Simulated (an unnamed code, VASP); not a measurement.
# ZrZn: VASP beside the unnamed code, part 2 of 2

One calculation is typed for both programs; each brings its own data sets. How far apart do they land? The cell is taken from a series of runs on this material, whose earlier steps may have relaxed, scaled, displaced or heated it; both programs get it as it stands.

VASP 6.6.1 and the unnamed code.

So far: The structure; VASP: zone-centre phonons, PBEsol.

## (3) the unnamed code: zone-centre phonons, PBEsol

Level of this step: the unnamed code beside VASP: Kohn-Sham DFT, plane waves, PBEsol (unnamed code).

The unnamed code runs on its PAW soft_1 files.

The same cell, functional, mesh and smearing now go to the unnamed code, which takes its cutoff from its data sets.

The input, input.yaml:

```yaml
crystal:
  lattice:
    - [3.3251277347, 0.0, 0.0]
    - [0.0, 3.3251277347, 0.0]
    - [0.0, 0.0, 3.3251277347]
  atoms:
    - { symbol: Zr, position: [0.5, 0.5, 0.5] }
    - { symbol: Zn, position: [0.0, 0.0, 0.0] }
kpoints:
  mp_grid: { grid: [12, 12, 12] }
hamiltonian:
  xc: pbesol
  pseudopotentials: { kind: paw, paw: { folder: soft_1 }, xc_functional: pbe }
scf:
  occupations: { method: methfessel_paxton, width: 0.2 }
output:
  eigenvalues: true
phonons:
  method: dfpt
  qmesh: [4, 4, 4]
  temperatures: { t_max: 1000, t_step: 50 }
  qpath:
    path:
      - [[0.0, 0.0, 0.0], [0.0, 0.5, 0.0], [0.5, 0.5, 0.0], [0.0, 0.0, 0.0], [0.5, 0.5, 0.5], [0.0, 0.5, 0.0]]
      - [[0.5, 0.5, 0.5], [0.5, 0.5, 0.0]]
    npoints: 10
```

On the command line:

```sh
dft run input.yaml --threads 4 --pin off --max-ram 10240MiB --backend cpu --events-out ev --progress --plain --runs-dir out
```

Numbers of over 12 decimals in the logs are rounded to 6 here.

Log:

```text
Engine: dft, aarch64-unknown-linux-gnu
Pseudopotentials: kind: paw
Pseudopotential: Zr, paw, valence charge 12, recommended cutoff 420 eV (normal), soft_1/Zr.paw
Pseudopotential: Zn, paw, valence charge 12, recommended cutoff 420 eV (normal), soft_1/Zn.paw
Functional definition: PBEsol
  exchange = pbesol_x
  correlation = pbesol_c
Crystal: 2 atoms, lattice volume = 36.764 Å³
Basis set: ecut = 420 eV, 739 PW (Γ), exchange–correlation on 48×48×48 points (8 copies of the dense FFT grid, shifted against one another)
Bands: 16, of which v1, the nominal top of the filled ones, is band 12 counted from 1 (11 counted from 0)
Symmetry: 48 space group operations
k-points: 84 of 1728
Non-local potential: Zr, projectors of the file, l = 0: 3, l = 1: 2, l = 2: 2, l = 3: 1
Non-local potential: Zn, projectors of the file, l = 0: 2, l = 1: 2, l = 2: 3, l = 3: 1
PAW form: soft (Blöchl's): semilocal exchange-correlation on the pseudo side does not see the compensation charge
PAW frozen core: Zr, regenerated for the run's functional, and the local potential with it (the file was generated under x = pbe(κ = 0.804, μ = 0.219515), c = pbe(β = 0.066725))
PAW frozen core: Zn, regenerated for the run's functional, and the local potential with it (the file was generated under x = pbe(κ = 0.804, μ = 0.219515), c = pbe(β = 0.066725))
PAW one-centre angular grid: Zr, 590 points (default); XC on 64 Gauss nodes
PAW one-centre angular grid: Zn, 590 points (default); XC on 64 Gauss nodes
Initial density: superposition of atomic densities (chi_scale 0.1, normalization cell, long waves kept (reshape's long-wave potential 0.00 eV rms))
Initial wavefunctions: pseudopotential atomic-orbital guess
Functional: x = pbesol(κ = 0.804, μ = 0.123457), c = pbesol(β = 0.046)
SCF iter   1: F=—  HF=-7411.100936 eV  |F-HF|=—  |Δ(HF+E_count)|=         —  Δρ=1.20e-1  dr2=4.21e0  ethr=3.10e-3  ⟨swp⟩=5.1  Hψ=7178  notcnv=0
preconditioner: auto → none  [metal: Δε(μ)=0.084 eV  Ē_g=12.556 eV  σ=0.200 eV  W_gap=0.33  n_scr=6 (ndim 8)  ℏωp=28.7 eV  f_vac=0.000  D(μ)=0.46/eV (n_scr^D=0)  sad-step TF]
SCF iter   2: F=—  HF=-7410.428700 eV  |F-HF|=—  |Δ(HF+E_count)|=   6.72e-1  S|Δr|=    0.00e0  Δρ=4.74e-2  dr2=9.56e-1  ethr=3.10e-3  ⟨swp⟩=2.0  Hψ=2984  notcnv=0
SCF iter   3: F=—  HF=-7410.169316 eV  |F-HF|=—  |Δ(HF+E_count)|=   2.59e-1  S|Δr|=    0.00e0  Δρ=1.34e-2  dr2=5.68e-2  ethr=3.10e-3  ⟨swp⟩=2.7  Hψ=2721  notcnv=0
SCF iter   4: F=—  HF=-7410.155162 eV  |F-HF|=—  |Δ(HF+E_count)|=   1.42e-2  S|Δr|=    0.00e0  Δρ=1.83e-3  dr2=6.82e-4  ethr=2.37e-4  ⟨swp⟩=2.0  Hψ=2441  notcnv=0
SCF iter   5: F=—  HF=-7410.156379 eV  |F-HF|=—  |Δ(HF+E_count)|=   1.22e-3  S|Δr|=    0.00e0  Δρ=1.91e-3  dr2=1.03e-3  ethr=2.84e-6  ⟨swp⟩=2.0  Hψ=2055  notcnv=0
SCF iter   6: F=—  HF=-7410.156158 eV  |F-HF|=—  |Δ(HF+E_count)|=   2.21e-4  S|Δr|=    0.00e0  Δρ=6.75e-4  dr2=1.13e-4  ethr=2.84e-6  ⟨swp⟩=2.2  Hψ=1956  notcnv=0
SCF iter   7: F=—  HF=-7410.156127 eV  |F-HF|=—  |Δ(HF+E_count)|=   3.12e-5  S|Δr|=    0.00e0  Δρ=2.98e-5  dr2=1.76e-7  ethr=4.69e-7  ⟨swp⟩=2.0  Hψ=1823  notcnv=0
SCF iter   8: F=—  HF=-7410.156128 eV  |F-HF|=—  |Δ(HF+E_count)|=   1.65e-6  S|Δr|=    0.00e0  Δρ=1.96e-5  dr2=1.26e-7  ethr=7.32e-10  ⟨swp⟩=2.1  Hψ=2371  notcnv=0
SCF iter   9: F=—  HF=-7410.156128 eV  |F-HF|=—  |Δ(HF+E_count)|=   3.27e-8  S|Δr|=    0.00e0  Δρ=3.94e-6  dr2=4.46e-9  ethr=5.26e-10  ⟨swp⟩=2.0  Hψ=1942  notcnv=0
SCF iter  10: F=-7410.156128 eV  HF=-7410.156128 eV  |F-HF|=1.82e-12  |Δ(HF+E_count)|=   1.11e-9  S|Δr|=    0.00e0  Δρ=8.15e-8  dr2=1.31e-12  ethr=1.00e-12  ⟨swp⟩=5.0  Hψ=7029  notcnv=0
SCF 1 converged in 10 iterations: F = -7410.156128 eV  dr2 = 1.31e-12
  greatest PAW one-centre occupation: 0.995 electrons in one spin orbital (limit 2), on the Zr atom at site 0 (counted from 0), in its partial waves of l = 0
Initial density: read from a saved state, or passed on in memory by an earlier SCF of this step, an earlier step, the calling program or the single point that the run made first
iter 1 solved again at ethr=7.01e-8 eV; its pass at ethr=3.10e-3 eV (dr2=1.68e-5 eV) is discarded
SCF iter   1: F=—  HF=-7410.156130 eV  |F-HF|=—  |Δ(HF+E_count)|=         —  Δρ=2.43e-7  dr2=1.94e-11  ethr=7.01e-8  ⟨swp⟩=3.0  Hψ=11054  notcnv=0
eigensolver tolerance schedule: the retry pair's looser diagonalisation over-reported the residual by 867488.18 of it (diagonalisation noise at an unbounded share of the residual, at the tolerance the schedule requests for it); recorded, not acted on — ethr = c·dr2/N_el stays at c = 1.0e-1
preconditioner: auto → none  [insulator: Δε(μ)=0.134 eV  Ē_g=13.793 eV  σ=0.200 eV  W_gap=0.52  n_scr=6 (ndim 8)  ℏωp=28.7 eV  f_vac=0.000  D(μ)=0.25/eV (n_scr^D=0)  ε∞_Penn≈5.3]
SCF iter   2: F=—  HF=-7410.156128 eV  |F-HF|=—  |Δ(HF+E_count)|=   1.21e-6  S|Δr|=    0.00e0  Δρ=2.80e-7  dr2=1.93e-11  ethr=1.00e-12  ⟨swp⟩=3.2  Hψ=3044  notcnv=0
SCF iter   3: F=-7410.156128 eV  HF=-7410.156128 eV  |F-HF|=5.46e-12  |Δ(HF+E_count)|=  7.28e-12  S|Δr|=    0.00e0  Δρ=1.12e-7  dr2=4.46e-12  ethr=1.00e-12  ⟨swp⟩=2.0  Hψ=3641  notcnv=0
SCF 2 converged in 3 iterations: F = -7410.156128 eV  dr2 = 4.46e-12
[...]
NSCF: frozen V_eff on 1176 k-points
DFPT response loops at q = (0, 0, 0.25) (fractional): mixed as the last ones told, above
NSCF: frozen V_eff on 686 k-points
DFPT response loops at q = (0, 0, -0.5) (fractional): mixed as the last ones told, above
NSCF: frozen V_eff on 2016 k-points
DFPT response loops at q = (0, 0.25, 0.25) (fractional): mixed as the last ones told, above
NSCF: frozen V_eff on 1176 k-points
DFPT response loops at q = (0, 0.25, -0.5) (fractional): mixed as the last ones told, above
NSCF: frozen V_eff on 686 k-points
DFPT response loops at q = (0, -0.5, -0.5) (fractional): mixed as the last ones told, above
NSCF: frozen V_eff on 1872 k-points
DFPT response loops at q = (0.25, 0.25, 0.25) (fractional): mixed as the last ones told, above
NSCF: frozen V_eff on 2016 k-points
DFPT response loops at q = (0.25, 0.25, -0.5) (fractional): mixed as the last ones told, above
NSCF: frozen V_eff on 1176 k-points
DFPT response loops at q = (0.25, -0.5, -0.5) (fractional): mixed as the last ones told, above
NSCF: frozen V_eff on 392 k-points
DFPT response loops at q = (-0.5, -0.5, -0.5) (fractional): mixed as the last ones told, above
SCF converged after 10 iterations
Stability not checked: this state was not tested for a lower state beside it, because cold or Methfessel-Paxton smearing, or corrected tetrahedra, fill the levels in a way that the test cannot read (fill_not_monotonic; see scf.lower_state_search)
Free energy (F): -7410.156128 eV
Harris-Foulkes:  -7410.156128 eV  (|F-HF|=1.82e-12)
Internal energy: -7410.161911 eV  (E = F + TS)
E sigma→0 (E₀):  -7410.157574 eV
Entropy (-TS):   0.005783 eV (2.891 meV/atom)
Fermi energy:    13.145450 eV
--- Per-component energies (eV) ---
  E_band       = -28.578218
  E_kinetic    = 464.575224
  E_local      = -2358.133511  (includes V_loc(G=0)·N_el)
  E_nonlocal   = 891.736662
  E_hartree    = 858.935145
  E_xc         = -232.297067
  E_vxc        = -234.877240  (∫ρ·V_xc dr)
  E_paw        = -4766.515962  (= ΣΔE_a)
  E_vpaw       = -509.749420  (= ΣTr[D̂ρ^β])
  E_aug_tail   = -0.000272  (compensation charges beyond the density's cutoff)
  E_ewald      = -2269.425206
  E_core_change = 0.963077  (= ΣΔE_core)
  E_smearing   = 0.005783  (= −TS)
  E_closure    = 0.000000  (closes the sum)
  Σ components = -7410.156128   (vs F -7410.156128, Δ=0.00e0)
--- Band table (eV; the first three rows and the last of 84) ---
  k-point 0: bands = [... 8 lower, 6.2105, 6.2105, 12.2488, 12.2488, 16.6205, 16.6205, 16.6205, 18.6265]
  k-point 1: bands = [... 8 lower, 6.2074, 6.2132, 12.2647, 12.2659, 16.1985, 16.1985, 16.6238, 18.2039]
  k-point 2: bands = [... 8 lower, 6.1993, 6.2208, 12.2235, 12.3095, 15.4640, 15.4640, 16.6327, 17.4434]
  k-point 83: bands = [... 8 lower, 6.4379, 10.4005, 10.4005, 10.4005, 13.5186, 18.1130, 18.1130, 18.9784]
--- Phonons (Γ-DFPT): 2 representative perturbations + reference (Σ response iterations 7) ---
  ASR residual: 6.865e-5 → 0.000e0 eV/Å²; symmetrization residual: 3.313e-6 eV/Å²
  ASR residual per site (eV/Å²): 1.83e-5 6.87e-5
  Γ frequencies (cm⁻¹): 0.00 0.00 0.00 169.20 169.20 169.20
--- Phonons (arbitrary-q DFPT): 10 irreducible q on the 4×4×4 mesh ---
  q = [0.0000, 0.0000, 0.0000] (star 1, of the zone-centre solve; hermiticity 1.65e-6, symmetrization 4.97e-13): -0.00 0.00 0.00 169.20 169.20 169.20
  q = [0.0000, 0.0000, 0.2500] (star 6, 4 solved perturbations in 1848 linear systems a pass and spin channel, the states on 588 of 1728 k-point pairs; hermiticity 7.42e-7, symmetrization 3.36e-13): 77.06 77.06 101.19 159.98 159.98 181.27
  q = [0.0000, 0.0000, -0.5000] (star 3, 4 solved perturbations in 1078 linear systems a pass and spin channel, the states on 343 of 1728 k-point pairs; hermiticity 4.69e-8, symmetrization 1.93e-8): 126.10 126.10 139.25 139.25 148.56 191.23
  q = [0.0000, 0.2500, 0.2500] (star 12, 4 solved perturbations in 3108 linear systems a pass and spin channel, the states on 1008 of 1728 k-point pairs; hermiticity 1.31e-6, symmetrization 3.28e-13): 45.64 97.25 136.52 154.63 163.26 206.18
  q = [0.0000, 0.2500, -0.5000] (star 12, 6 solved perturbations on 588 of 1728 k-point pairs; hermiticity 2.09e-6, symmetrization 5.17e-9): 83.11 101.42 109.73 140.29 209.13 220.42
  q = [0.0000, -0.5000, -0.5000] (star 3, 4 solved perturbations in 1078 linear systems a pass and spin channel, the states on 343 of 1728 k-point pairs; hermiticity 2.85e-6, symmetrization 2.08e-11): 60.81 60.81 87.63 141.59 241.66 241.66
  q = [0.2500, 0.2500, 0.2500] (star 8, 2 solved perturbations on 936 of 1728 k-point pairs; hermiticity 1.13e-6, symmetrization 3.33e-13): 94.05 94.05 102.30 187.35 194.54 194.54
  q = [0.2500, 0.2500, -0.5000] (star 12, 4 solved perturbations in 3108 linear systems a pass and spin channel, the states on 1008 of 1728 k-point pairs; hermiticity 1.73e-6, symmetrization 1.42e-8): 61.14 106.55 144.95 167.37 208.79 222.00
  q = [0.2500, -0.5000, -0.5000] (star 6, 4 solved perturbations in 1848 linear systems a pass and spin channel, the states on 588 of 1728 k-point pairs; hermiticity 2.26e-6, symmetrization 5.73e-8): 105.22 105.22 150.46 162.89 225.30 225.30
  q = [-0.5000, -0.5000, -0.5000] (star 1, 2 solved perturbations on 196 of 1728 k-point pairs; hermiticity 6.83e-10, symmetrization 3.41e-10): 153.80 153.80 153.80 194.53 194.53 194.53
  sum rule: each row above includes the acoustic sum rule's correction from the zone centre's row sums; it moved no ω² by more than (0.53 cm⁻¹)²
  mesh force constants: q→R imaginary residual 3.33e-18; ASR residual 6.865e-5 → 0.000e0 eV/Å²; symmetrization residual 7.105e-15 eV/Å²
  interpolated dispersion: 62 rows × 6 modes
  density of states and harmonic sums: on the 20×20×20 q-mesh, interpolated from the force constants of a 4×4×4 supercell (no non-analytic term)
  largest difference from the sums on the solved wave vectors: F 1.22e-2 eV, S 1.62e-5 and C_V 4.01e-6 eV/K
  zero-point energy: 0.053286 eV/cell   skipped modes (ω ≤ 0): 3   left out of the sums: 6.25e-5 of the cell's modes: C_V's classical limit lies that fraction below 3 k_B per atom; for a crystal, a wire or a layer, F and S can be off by more, and a phonons.interpolated_qmesh denser along its periods is the remedy for the sampling
```

Run time: 3.6 min. Hardware: 4 threads of Arm Neoverse V2, shared host; peak memory 1.8 GiB.

## (4) Side by side

Known differences besides the potentials themselves: VASP's run holds the zone centre alone; the cutoff is 420 eV in the unnamed code and 500 eV in VASP; the unnamed code makes its cores anew for this functional, VASP keeps those of its PBE data sets. Total energies have different zeros and are not compared.

The two programs side by side:

| quantity | unnamed code | VASP | difference |
| --- | --- | --- | --- |
| optical mode 1 to 3 (cm⁻¹) | 169.2 | 170.2 | -0.60 % |

Modes are paired by rising frequency, not by their patterns, so a pair may set unlike modes beside each other; they are those without the splitting of longitudinal modes.

## (5) Summary of results

* r.m.s. difference of the optical zone-centre modes, each program's sorted by frequency (zone-centre phonons, PBEsol): 1.0 cm⁻¹
* difference in optical mode 1 to 3 (zone-centre phonons, PBEsol): -0.6 %

What this shows: The r.m.s. difference of the optical zone-centre modes, each program's sorted by frequency is 1.0 cm⁻¹ (zone-centre phonons, PBEsol). Among the rows given in per cent, the largest difference of the zone-centre phonons, PBEsol pair is in optical mode 1 to 3, -0.6 %. How closely two codes agree says nothing of how well the functional describes the real material.

[Lines on the potential files, build, host, timing and source positions are cut from VASP's logs without a mark.]

[Logs are printed without paths, hosts, clocks, repeated set-up lines and the standing remarks that a program may print on its own settings, such as how far it seeks lower states.]

[Hosts, paths, dates, database ids (printed as entryN), source tags and the programs' standing remarks are cut or masked in the printed files.]

[VASP runs that did not converge can be left out without a line of their own.]
